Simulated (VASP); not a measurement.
# TiClO (Pmmn) in VASP: single point with PBEsol

Aim: the single point of TiClO with PBEsol.

Everything below comes from runs of VASP 6.6.1. Logs are shortened: lines on timing, memory, paths and dates and some standing lists are left out, and cuts for length are marked.

**Measured values to compare with.**

From “Unusual quasi-one-dimensional electron dispersions in the spin-1/2 quantum magnet TiOCl”, 2005, arxiv:cond-mat/0506203, for a bulk crystal of TiClO: band gap 2 eV (optical).

The results are compared with them further down.

### 1 The cell of the first run

Symmetry: Pmmn, No. 59, orthorhombic system. Conventional cell: a = 3.218 Å, b = 3.974 Å, c = 7.959 Å, α = 90.00°, β = 90.00°, γ = 90.00°. Ti (site symmetry mm2) has 4 O at 1.99 to 2.06 Å and 2 Cl at 2.40 Å within 2.6 Å. Cl (site symmetry mm2) has 2 Ti at 2.40 Å and 5 O at 3.06 to 3.16 Å and 2 Cl at 3.22 Å within 3.3 Å. Within 2.6 Å of O (site symmetry mm2) lie 4 Ti at 1.99 to 2.06 Å.

### 2 Single point, PBEsol, collinear spin

File INCAR:

```
PREC = Accurate
ENCUT = 520
EDIFF = 1E-6
ISMEAR = 0
SIGMA = 0.1
LREAL = False
LASPH = True
NELM = 150
ALGO = Normal
ISIF = 2
LWAVE = False
LCHARG = False
ISPIN = 2
MAGMOM = 0.69 0.69 0 0 0 0
LORBIT = 11
LMAXMIX = 4
GGA = PS
NBANDS = 38
```

File KPOINTS:

```
regular mesh
0
Gamma
  6 6 4
```

File POSCAR:

```
TiClO
1.0
    3.2175083701      0.0000000000      0.0000000000
    0.0000000000      3.9737092426      0.0000000000
    0.0000000000      0.0000000000      7.9594356438
Ti Cl O
2 2 2
Direct
    0.0000000000      0.5000000000      0.0853661500
    0.5000000000      0.0000000000      0.9146338500
    0.5000000000      0.5000000000      0.3087378455
    0.0000000000      0.0000000000      0.6912621545
    0.5000000000      0.5000000000      0.9245988835
    0.0000000000      0.0000000000      0.0754011165
```

Potentials or basis: VASP PAW PBE potentials, release 64 (Ti_sv, Cl, O).

Launch:

```sh
> cat potpaw_PBE.64/Ti_sv/POTCAR potpaw_PBE.64/Cl/POTCAR potpaw_PBE.64/O/POTCAR > POTCAR
> mpirun -np 1 vasp_std > vasp.out
```

OUTCAR:

```text
PREC = Accurate
   ENCUT = 520
   EDIFF = 1E-6
   ISMEAR = 0
   LREAL = False
   LASPH = True
   NELM = 150
   ISIF = 2
   ISPIN = 2
   LORBIT = 11
   GGA = PS

 ion  position               nearest neighbor table
   1  0.000  0.500  0.085-   6 1.99   6 1.99   5 2.06   5 2.06   3 2.40   3 2.40   2 2.90   2 2.90
                             2 2.90   2 2.90
   2  0.500  0.000  0.915-   5 1.99   5 1.99   6 2.06   6 2.06   4 2.40   4 2.40   1 2.90   1 2.90
                             1 2.90   1 2.90
   3  0.500  0.500  0.309-   1 2.40   1 2.40
   4  0.000  0.000  0.691-   2 2.40   2 2.40
   5  0.500  0.500  0.925-   2 1.99   2 1.99   1 2.06   1 2.06
   6  0.000  0.000  0.075-   1 1.99   1 1.99   2 2.06   2 2.06

  LATTYP: Found a simple orthorhombic cell.
 ALAT       =     3.2175083701
 B/A-ratio  =     1.2350268548
 C/A-ratio  =     2.4737886365

  Lattice vectors:

 A1 = (   3.2175083701,   0.0000000000,   0.0000000000)
 A2 = (   0.0000000000,   3.9737092426,   0.0000000000)
 A3 = (   0.0000000000,   0.0000000000,   7.9594356438)

Analysis of symmetry for initial positions (statically):
=====================================================================
 Subroutine PRICEL returns:
 Original cell was already a primitive cell.

 Routine SETGRP: Setting up the symmetry group for a
 simple orthorhombic supercell.

 Subroutine GETGRP returns: Found  8 space group operations
 (whereof  4 operations were pure point group operations)
 out of a pool of  8 trial point group operations.

The static configuration has the point symmetry C_2v.
 The point group associated with its full space group is D_2h.

Analysis of symmetry for dynamics (positions and initial velocities):
=====================================================================
 Subroutine PRICEL returns:
 Original cell was already a primitive cell.

 Routine SETGRP: Setting up the symmetry group for a
 simple orthorhombic supercell.

 Subroutine GETGRP returns: Found  8 space group operations
 (whereof  4 operations were pure point group operations)
 out of a pool of  8 trial point group operations.

The dynamic configuration has the point symmetry C_2v.
 The point group associated with its full space group is D_2h.

Analysis of structural, dynamic, and magnetic symmetry:
=====================================================================
 Subroutine PRICEL returns:
 Original cell was already a primitive cell.

 Routine SETGRP: Setting up the symmetry group for a
 simple orthorhombic supercell.

 Subroutine GETGRP returns: Found  8 space group operations
 (whereof  4 operations were pure point group operations)
 out of a pool of  8 trial point group operations.

The overall configuration has the point symmetry C_2v.
 The point group associated with its full space group is D_2h.

 Subroutine INISYM returns: Found  8 space group operations
 (whereof  4 operations are pure point group operations),
 and found     1 'primitive' translations

----------------------------------------------------------------------------------------

                                     Primitive cell

  volume of cell :     101.7649

  direct lattice vectors                    reciprocal lattice vectors
     3.217508370  0.000000000  0.000000000     0.310799502  0.000000000  0.000000000
     0.000000000  3.973709243  0.000000000     0.000000000  0.251654044  0.000000000
     0.000000000  0.000000000  7.959435644     0.000000000  0.000000000  0.125637048

  length of vectors
     3.217508370  3.973709243  7.959435644     0.310799502  0.251654044  0.125637048

  position of ions in fractional coordinates (direct lattice)
     0.000000000  0.500000000  0.085366150
     0.500000000  0.000000000  0.914633850
     0.500000000  0.500000000  0.308737845
     0.000000000  0.000000000  0.691262155
     0.500000000  0.500000000  0.924598884
     0.000000000  0.000000000  0.075401116

  ion indices of the primitive-cell ions
   primitive index   ion index
                 1           1
                 2           2
                 3           3
                 4           4
[... 53 lines left out ...]
  0.333333  0.166667  0.250000      8.000000
  0.500000  0.166667  0.250000      4.000000
 [... further k-points ...]
   k-points           NKPTS =     48   k-points in BZ     NKDIM =     48   number of bands    NBANDS=     38
   number of dos      NEDOS =    301   number of ions     NIONS =      6
   total plane-waves  NPLWV =  43200
   dimension x,y,z NGX =    24 NGY =   30 NGZ =   60
   dimension x,y,z NGXF=    48 NGYF=   60 NGZF=  120
   ions per type =               2   2   2
   NGX,Y,Z   is equivalent  to a cutoff of  12.40, 12.55, 12.53 a.u.
   NGXF,Y,Z  is equivalent  to a cutoff of  24.80, 25.10, 25.06 a.u.
 SYSTEM =  unknown system
   PREC   = accura    normal or accurate (medium, high low for compatibility)
   ISTART =      0    job   : 0-new  1-cont  2-samecut
   ICHARG =      2    charge: 1-file 2-atom 10-const
   ISPIN  =      2    spin polarized calculation?
   LNONCOLLINEAR =      F non collinear calculations
   LSORBIT =      F    spin-orbit coupling
   LASPH  =      T    aspherical Exc in radial PAW
   ENCUT  =  520.0 eV  38.22 Ry    6.18 a.u.   5.98  7.39 14.80*2*pi/ulx,y,z
   NELM   =    150;   NELMIN=  2; NELMDL= -5     # of ELM steps
   EDIFF  = 0.1E-05   stopping-criterion for ELM
   LREAL  =      F    real-space projection
   EDIFFG = 0.1E-04   stopping-criterion for IOM
   NSW    =      0    number of steps for IOM
   IBRION =     -1    ionic relax: 0-MD 1-quasi-New 2-CG
   NFREE  =      0    steps in history (QN), initial steepest desc. (CG)
   ISIF   =      2    stress and relaxation
   ISYM   =      2    0-nonsym 1-usesym 2-fastsym
   POTIM  = 0.5000    time-step for ionic-motion
   TEBEG  =    0.0;   TEEND  =   0.0 temperature during run
   PSTRESS=    0.0 pullay stress
   NELECT =      50.0000    total number of electrons
   NUPDOWN=      -1.0000    fix difference up-down
   EMIN   =  10.00;   EMAX   =-10.00  energy-range for DOS
   EFERMI =   0.00;   METHOD = LEGACY
   ISMEAR =     0;   SIGMA  =   0.10  broadening in eV -4-tet -1-fermi 0-gaus
   EFERMI_NEDOS =   21; number of points for ismear=-14 and -15
   IALGO  =     38    algorithm
   IMIX   =      4    mixing-type and parameters
     AMIX     =   0.40;   BMIX     =  1.00
     AMIX_MAG =   1.60;   BMIX_MAG =  1.00
  volume/ion in A,a.u.               =      16.96       114.46
  Fermi-wavevector in a.u.,A,eV,Ry     =   1.291811  2.441168 22.705054  1.668774
  Thomas-Fermi vector in A             =   2.423557
   LORBIT       =     11    0 simple, 1 ext, 2 COOP (PROOUT), +10 PAW based schemes
   GGA     = PS    functional components
   LHFCALC =     F    Hartree Fock is set to
   AEXX    =    0.0000 exact exchange contribution
   IVDW    =     0    specifies the selected vdW correction
   LEPSILON=     F    determine dielectric tensor
   LRPA    =     F    only Hartree local field effects (RPA)
 spin polarized calculation
 Gauss-broadening in eV      SIGMA  =   0.10
  energy-cutoff  :      520.00
  volume of cell :      101.76
 maximum number of plane-waves:      2770
 NGX is ok and might be reduce to    24
   NGX = 11   NGY = 15   NGZ = 29

 number of electron      49.9999979 magnetization      -0.0526289

 number of electron      49.9999979 magnetization       0.0065863

 Free energy of the ion-electron system (eV)
  ---------------------------------------------------
  ext. energy  EPLUGINS =         0.00000000
  ---------------------------------------------------
  free energy    TOTEN  =       -45.44476857 eV

  energy without entropy =      -45.43197995  energy(sigma->0) =      -45.43837426

 E-fermi :   4.7436     XC(G=0):  -9.6843

 val. band max:        4.7400217923   @ k =   0.1667   0.1667   0.0000
 cond. band min:       4.7765588554   @ k =   0.0000   0.5000   0.5000
 fundamental gap:      0.0365370631
 Fermi energy:         4.7435812472

 spin component 1

 k-point     1 :       0.0000    0.0000    0.0000
  band No.  band energies     occupation
      1     -53.2577      1.00000
      2     -53.1546      1.00000
      3     -29.7349      1.00000
      4     -29.7290      1.00000
      5     -29.6602      1.00000
      6     -29.5990      1.00000
[... 949 lines left out ...]
     36      11.9020      0.00000
     37      12.7214      0.00000

 [... further k-points ...]

 spin component 2

 k-point     1 :       0.0000    0.0000    0.0000
  band No.  band energies     occupation
      1     -53.2554      1.00000
      2     -53.1523      1.00000
      3     -29.7336      1.00000
      4     -29.7258      1.00000
      5     -29.6579      1.00000
      6     -29.5958      1.00000
[... 949 lines left out ...]
     36      11.9026      0.00000
     37      12.7222      0.00000

 [... further k-points ...]

 [bands above 37 left out]

------------------------ aborting loop because EDIFF is reached ----------------------------------------

  FORCE on cell =-STRESS in cart. coord.  units (eV):
  Direction    XX          YY          ZZ          XY          YZ          ZX
  --------------------------------------------------------------------------------------
  -------------------------------------------------------------------------------------
  Total        0.0552078      0.2622725     -0.0058193      0.0000000      0.0000000      0.0000000
  in kB        0.8691860      4.1291938     -0.0916183      0.0000000      0.0000000      0.0000000
  external PRESSURE =       1.6355872 kB  Pullay stress =       0.0000000 kB

 VOLUME and BASIS-vectors are now :
 -----------------------------------------------------------------------------
  energy-cutoff  :      520.00
  volume of cell :      101.76
      direct lattice vectors                 reciprocal lattice vectors
     3.217508370  0.000000000  0.000000000     0.310799502  0.000000000  0.000000000
     0.000000000  3.973709243  0.000000000     0.000000000  0.251654044  0.000000000
     0.000000000  0.000000000  7.959435644     0.000000000  0.000000000  0.125637048

 POSITION                                       TOTAL-FORCE (eV/Angst)
 -----------------------------------------------------------------------------------
      0.00000      1.98685      0.67947         0.000000      0.000000      0.005791
      1.60875      0.00000      7.27997         0.000000      0.000000     -0.005791
      1.60875      1.98685      2.45738         0.000000      0.000000      0.005195
      0.00000      0.00000      5.50206         0.000000      0.000000     -0.005195
      1.60875      1.98685      7.35929         0.000000      0.000000     -0.019606
      0.00000      0.00000      0.60015         0.000000      0.000000      0.019606
 -----------------------------------------------------------------------------------
    total drift:                                0.000000      0.000000      0.000000

  FREE ENERGIE OF THE ION-ELECTRON SYSTEM (eV)
  ---------------------------------------------------
  free  energy   TOTEN  =       -45.4447685682 eV

  energy  without entropy=      -45.4319799521  energy(sigma->0) =      -45.43837426

 total charge

# of ion       s       p       d       tot
------------------------------------------
    1        2.183   6.212   1.917  10.311
    2        2.183   6.212   1.917  10.311
    3        1.594   3.515   0.000   5.109
    4        1.594   3.515   0.000   5.109
    5        1.563   3.474   0.000   5.037
    6        1.563   3.474   0.000   5.037
--------------------------------------------------
tot         10.680  26.402   3.833  40.915

 magnetization (x)

# of ion       s       p       d       tot
------------------------------------------
    1        0.000   0.000   0.002   0.002
    2        0.000   0.000   0.002   0.002
    3        0.000  -0.000   0.000  -0.000
    4        0.000  -0.000   0.000  -0.000
    5       -0.000  -0.000   0.000  -0.000
    6       -0.000  -0.000   0.000  -0.000
--------------------------------------------------
tot          0.000  -0.000   0.004   0.004
```

Run time: 9.9 min. Hardware: 1 thread of Intel Xeon 8259CL, shared host; peak memory 0.41 GiB.

Results:

* Free energy: -45.4448 eV
* Pressure: 0.2 GPa
* Largest force: 0.020 eV/Å
* Band gap on the k mesh: zero (filled and empty bands overlap)
* Net moment: 0.01 μB per cell
* Valence electrons inside the program's atomic spheres: Ti 10.31; Cl 5.11; O 5.04

Forces on the atoms (eV/Å):
```
Ti   0.000  0.000  0.006
Ti   0.000  0.000 -0.006
Cl   0.000  0.000  0.005
Cl   0.000  0.000 -0.005
O    0.000  0.000 -0.020
O    0.000  0.000  0.020
```

Stress tensor (GPa, compression positive):
```
 0.09  0.00  0.00
 0.00  0.41  0.00
 0.00  0.00 -0.01
```

Caveat: the PAW data sets were made with another functional, which shifts forces and pressure a little; this functional lacks dispersion, which binds layers or chains, so the pressure and a relaxed spacing across them are unreliable; semilocal functionals often make such compounds metallic where correlation or magnetic order opens a gap, which also shifts bond lengths.

### 3 Comparison with measurements

Step 2. Against the measured gap of TiClO, 2 eV (optical; quoted in “Unusual quasi-one-dimensional electron dispersions in the spin-1/2 quantum magnet TiOCl”, 2005, arxiv:cond-mat/0506203), the calculated 0.00 eV is off by -2.00 eV. So large a miss can be the level of theory's own, or it may mean another phase, state or a wrong row. The value is that of PBEsol on a finite k mesh, which can miss the band edges, without temperature or zero-point motion. Semilocal functionals fall short of measured gaps as a rule.

The gap in the log of VASP goes by the Fermi energy; the results here count the filled bands.